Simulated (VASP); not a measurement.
**LaBi under changes of volume**

One of the cells (36.076 Å³/atom); the others are scaled copies at fixed shape and fractional positions:

```
Bi La
1.0
     0.00000    3.30424    3.30424
     3.30424    0.00000    3.30424
     3.30424    3.30424    0.00000
Bi La
1 1
Cartesian
  3.3042 3.3042 3.3042
  0.0000 0.0000 0.0000
```

* Program: VASP 6.6.1
* Functional: PBE
* Potentials or basis: VASP PAW PBE potentials, release 64 (Bi_d, La)
* Cutoff: 520 eV
* k mesh: 7 × 7 × 7
* Occupations: fermi-dirac, width 0.05 eV
* Spin: no spin polarisation

| volume (Å³/atom) | energy over the lowest point (meV/atom) | pressure (GPa) |
| --- | --- | --- |
| 33.246 | ? | ? |
| 33.954 | 40.31 | 4.7 |
| 34.661 | 22.39 | 3.4 |
| 36.076 | 2.76 | 1.1 |
| 36.783 | 0.00 | 0.1 |
| 37.490 | 1.32 | -0.8 |

Question: What does the run at 33.246 Å³/atom give?

Answer: Energy over the lowest point 64.43 meV/atom; pressure 6.2 GPa.

Worked out: A Birch-Murnaghan fit of order 3 (a polynomial in V^(-2/3)) to the other rows has its minimum at 36.90 Å³/atom with B0 = V·E''(V) = 47 GPa and B' = 4.4. It gives 64.49 meV/atom at 33.246 Å³/atom, against the run's 64.43, and -dE/dV = 6.2 GPa, against 6.2.

Energies are extrapolated to zero smearing.

Timing: 6 timed runs behind this (PBE equation of state; inputs of 2 atoms) took 31 to 38 s of wall time each (median 35 s), on one MPI rank of Intel Xeon Platinum 8488C (Sapphire Rapids). Launch command: `mpirun -np 1 vasp_std > vasp.out`. The hosts were shared with other jobs, which can slow a run.
